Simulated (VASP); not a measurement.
# Rb3NaH4 (Pm-3m) in VASP: single point with PBEsol

Aim: the single point of Rb3NaH4 with PBEsol.

All numbers are computed with VASP 6.6.1; they aren't measurements. Logs are shortened: lines on timing, memory, paths and dates and some standing lists are left out, and cuts for length are marked.

### Step 1. The cell of the first run

The structure is cubic, space group Pm-3m (No. 221). The conventional cell has a = 5.844 Å, b = 5.844 Å, c = 5.844 Å, α = 90.00°, β = 90.00°, γ = 90.00°. Rb (site symmetry 4/mmm) has 6 H at 2.92 Å within 3.8 Å. Na (site symmetry m-3m) has 6 H at 2.92 Å within 3.8 Å. H (site symmetry 4/mmm) has 4 Rb at 2.92 Å and 2 Na at 2.92 Å within 3.8 Å. Within 3.8 Å of H (site symmetry m-3m) lie 6 Rb at 2.92 Å.

### Step 2. Single point, PBEsol

Contents of INCAR:

```
PREC = Accurate
ENCUT = 500
EDIFF = 1E-6
ISMEAR = 0
SIGMA = 0.1
LREAL = Auto
LASPH = T
NELM = 120
ALGO = Normal
ISIF = 2
LWAVE = F
LCHARG = T
GGA = PS
LELF = T
LVHAR = T
NBANDS = 52
ISYM = -1
GGA_COMPAT = F
```

Contents of KPOINTS:

```
explicit points
4
Reciprocal
  0.25000000   0.25000000   0.25000000 2
  0.25000000   0.25000000   0.75000000 2
  0.25000000   0.75000000   0.25000000 2
  0.25000000   0.75000000   0.75000000 2
```

Contents of POSCAR:

```
Rb3NaH4
1.0
   -5.8440310000      5.8440310000      0.0000000000
    0.0000000000      5.8440310000     -5.8440310000
   -5.8440310000      0.0000000000     -5.8440310000
Rb Na H
6 2 8
Direct
    0.7500000000      0.2500000000      0.2500000000
    0.2500000000      0.7500000000      0.7500000000
    0.7500000000      0.7500000000      0.2500000000
    0.2500000000      0.2500000000      0.7500000000
    0.2500000000      0.7500000000      0.2500000000
    0.7500000000      0.2500000000      0.7500000000
    0.7500000000      0.7500000000      0.7500000000
    0.2500000000      0.2500000000      0.2500000000
    0.5000000000      0.0000000000      0.0000000000
    0.0000000000      0.5000000000      0.5000000000
    0.5000000000      0.5000000000      0.0000000000
    0.0000000000      0.0000000000      0.5000000000
    0.0000000000      0.5000000000      0.0000000000
    0.5000000000      0.0000000000      0.5000000000
    0.5000000000      0.5000000000      0.5000000000
    0.0000000000      0.0000000000      0.0000000000
```

Potentials or basis: VASP PAW PBE potentials, release 64 (Rb_sv, Na_pv, H).

Run with:

```
cat potpaw_PBE.64/Rb_sv/POTCAR potpaw_PBE.64/Na_pv/POTCAR potpaw_PBE.64/H/POTCAR > POTCAR
mpirun -np 1 vasp_std > vasp.out
```

OUTCAR:

```text
PREC = Accurate
   ENCUT = 500
   EDIFF = 1E-6
   ISMEAR = 0
   LREAL = Auto
   LASPH = T
   NELM = 120
   ISIF = 2
   GGA = PS
   ISYM = -1

 ion  position               nearest neighbor table
   1  0.750  0.250  0.250-  11 2.92  12 2.92  13 2.92  14 2.92  15 2.92  16 2.92   3 4.13   6 4.13
                             8 4.13   4 4.13   6 4.13   7 4.13   3 4.13   5 4.13   7 4.13   4 4.13
   2  0.250  0.750  0.750-  11 2.92  12 2.92  13 2.92  14 2.92  15 2.92  16 2.92   4 4.13   5 4.13
                             7 4.13   3 4.13   5 4.13   8 4.13   4 4.13   6 4.13   8 4.13   3 4.13
   3  0.750  0.750  0.250-   9 2.92  10 2.92  13 2.92  14 2.92  15 2.92  16 2.92   1 4.13   5 4.13
                             7 4.13   2 4.13   6 4.13   7 4.13   1 4.13   6 4.13   8 4.13   2 4.13
   4  0.250  0.250  0.750-   9 2.92  10 2.92  13 2.92  14 2.92  15 2.92  16 2.92   2 4.13   6 4.13
                             8 4.13   1 4.13   5 4.13   8 4.13   2 4.13   5 4.13   7 4.13   1 4.13
   5  0.250  0.750  0.250-   9 2.92  10 2.92  11 2.92  12 2.92  15 2.92  16 2.92   2 4.13   3 4.13
                             8 4.13   2 4.13   4 4.13   7 4.13   1 4.13   4 4.13   8 4.13   1 4.13
   6  0.750  0.250  0.750-   9 2.92  10 2.92  11 2.92  12 2.92  15 2.92  16 2.92   1 4.13   4 4.13
                             7 4.13   1 4.13   3 4.13   8 4.13   2 4.13   3 4.13   7 4.13   2 4.13
   7  0.750  0.750  0.750-   2 4.13   3 4.13   6 4.13   1 4.13   3 4.13   5 4.13   1 4.13   4 4.13
                             6 4.13   2 4.13   4 4.13   5 4.13
   8  0.250  0.250  0.250-   1 4.13   4 4.13   5 4.13   2 4.13   4 4.13   6 4.13   2 4.13   3 4.13
                             5 4.13   1 4.13   3 4.13   6 4.13
   9  0.500  0.000  0.000-   3 2.92   4 2.92   5 2.92   6 2.92
  10  0.000  0.500  0.500-   3 2.92   4 2.92   5 2.92   6 2.92
  11  0.500  0.500  0.000-   1 2.92   2 2.92   5 2.92   6 2.92
  12  0.000  0.000  0.500-   1 2.92   2 2.92   5 2.92   6 2.92
  13  0.000  0.500  0.000-   1 2.92   2 2.92   3 2.92   4 2.92
  14  0.500  0.000  0.500-   1 2.92   2 2.92   3 2.92   4 2.92
  15  0.500  0.500  0.500-   1 2.92   2 2.92   3 2.92   4 2.92   5 2.92   6 2.92
  16  0.000  0.000  0.000-   1 2.92   2 2.92   3 2.92   4 2.92   5 2.92   6 2.92

IMPORTANT INFORMATION: All symmetrisations will be switched off!
NOSYMM: (Re-)initialisation of all symmetry stuff for point group C_1.

----------------------------------------------------------------------------------------

                                     Primitive cell

  volume of cell :     399.1789

  direct lattice vectors                    reciprocal lattice vectors
    -5.844031000  5.844031000  0.000000000    -0.085557383  0.085557383  0.085557383
     0.000000000  5.844031000 -5.844031000     0.085557383  0.085557383 -0.085557383
    -5.844031000  0.000000000 -5.844031000    -0.085557383 -0.085557383 -0.085557383

  length of vectors
     8.264707899  8.264707899  8.264707899     0.148189735  0.148189735  0.148189735

  position of ions in fractional coordinates (direct lattice)
     0.750000000  0.250000000  0.250000000
[... 84 lines left out ...]
   IALGO  =     38    algorithm
   IMIX   =      4    mixing-type and parameters
     AMIX     =   0.40;   BMIX     =  1.00
     AMIX_MAG =   1.60;   BMIX_MAG =  1.00
  volume/ion in A,a.u.               =      24.95       168.36
  Fermi-wavevector in a.u.,A,eV,Ry     =   0.941796  1.779736 12.068092  0.886980
  Thomas-Fermi vector in A             =   2.069342
   LORBIT       =      0    0 simple, 1 ext, 2 COOP (PROOUT), +10 PAW based schemes
   GGA     = PS    functional components
   LHFCALC =     F    Hartree Fock is set to
   AEXX    =    0.0000 exact exchange contribution
   IVDW    =     0    specifies the selected vdW correction
   LEPSILON=     F    determine dielectric tensor
   LRPA    =     F    only Hartree local field effects (RPA)
 non-spin polarized calculation
 Gauss-broadening in eV      SIGMA  =   0.10
  energy-cutoff  :      500.00
  volume of cell :      399.18
 maximum number of plane-waves:     10144
 NGX is ok and might be reduce to    60
   NGX = 31   NGY = 31   NGZ = 31

 number of electron      76.0000011 magnetization

 Free energy of the ion-electron system (eV)
  ---------------------------------------------------
  ext. energy  EPLUGINS =         0.00000000
  ---------------------------------------------------
  free energy    TOTEN  =       -37.04566784 eV

  energy without entropy =      -37.04566784  energy(sigma->0) =      -37.04566784

 E-fermi :  -0.6921     XC(G=0):  -7.1933

 val. band max:       -1.1725247018   @ k =   0.2500   0.2500   0.2500
 cond. band min:       0.8372777941   @ k =   0.2500   0.2500   0.2500
 fundamental gap:      2.0098024959
 Fermi energy:        -0.6921410952

 k-point     1 :       0.2500    0.2500    0.2500
  band No.  band energies     occupation
      1     -27.0623      2.00000
      2     -27.0347      2.00000
      3     -27.0262      2.00000
      4     -27.0262      2.00000
      5     -27.0132      2.00000
      6     -27.0132      2.00000
[... 201 lines left out ...]
     49       4.1738      0.00000
     50       4.4492      0.00000
 [bands above 50 left out]

------------------------ aborting loop because EDIFF is reached ----------------------------------------

  FORCE on cell =-STRESS in cart. coord.  units (eV):
  Direction    XX          YY          ZZ          XY          YZ          ZX
  --------------------------------------------------------------------------------------
  -------------------------------------------------------------------------------------
  Total       -1.8401417     -1.8401316     -1.8401535      0.0195245      0.0195261     -0.0195217
  in kB       -7.3857452     -7.3857046     -7.3857927      0.0783650      0.0783715     -0.0783540
  external PRESSURE =      -7.3857475 kB  Pullay stress =       0.0000000 kB

 VOLUME and BASIS-vectors are now :
 -----------------------------------------------------------------------------
  energy-cutoff  :      500.00
  volume of cell :      399.18
      direct lattice vectors                 reciprocal lattice vectors
    -5.844031000  5.844031000  0.000000000    -0.085557383  0.085557383  0.085557383
     0.000000000  5.844031000 -5.844031000     0.085557383  0.085557383 -0.085557383
    -5.844031000  0.000000000 -5.844031000    -0.085557383 -0.085557383 -0.085557383

 POSITION                                       TOTAL-FORCE (eV/Angst)
 -----------------------------------------------------------------------------------
     -5.84403      5.84403     -2.92202         0.000008      0.000011      0.000004
     -5.84403      5.84403     -8.76605         0.000008     -0.000008      0.000010
     -5.84403      8.76605     -5.84403        -0.000008      0.000023     -0.000022
     -5.84403      2.92202     -5.84403         0.000020     -0.000005      0.000008
     -2.92202      5.84403     -5.84403        -0.000002     -0.000009      0.000003
     -8.76605      5.84403     -5.84403        -0.000012      0.000000     -0.000009
[... 8 lines left out ...]
     -5.84403      5.84403     -5.84403        -0.000002     -0.000001      0.000001
      0.00000      0.00000      0.00000        -0.000002     -0.000000      0.000001
 -----------------------------------------------------------------------------------
    total drift:                                0.000024      0.000017     -0.000005

  FREE ENERGIE OF THE ION-ELECTRON SYSTEM (eV)
  ---------------------------------------------------
  free  energy   TOTEN  =       -37.0456678374 eV

  energy  without entropy=      -37.0456678374  energy(sigma->0) =      -37.04566784
```

stdout:

```text
POSCAR found type information on POSCAR RbNaH
 POSCAR found :  3 types and      16 ions
 scaLAPACK will be used
 -----------------------------------------------------------------------------
|                                                                             |
|                                                                             |
|     You enforced a specific xc type in the INCAR file but a different       |
|     I HOPE YOU KNOW WHAT YOU ARE DOING!                                     |
|                                                                             |
 -----------------------------------------------------------------------------

 LDA part: xc-table for (Slater+PW92), standard interpolation
 POSCAR, INCAR and KPOINTS ok, starting setup
 FFT: planning ... GRIDC
 FFT: planning ... GRID_SOFT
 FFT: planning ... GRID
 WAVECAR not read
 entering main loop
```

It took 6 min on 1 thread of Intel Xeon 8259CL, shared host; peak memory 0.49 GiB.

Results:

```
Free energy            : -37.0457 eV
Pressure               : -0.7 GPa
Band gap on the k mesh : 2.01 eV
```

Caveat: the PAW data sets were made with another functional, which shifts forces and pressure a little; a shifted mesh leaves out Γ, where band edges can lie.
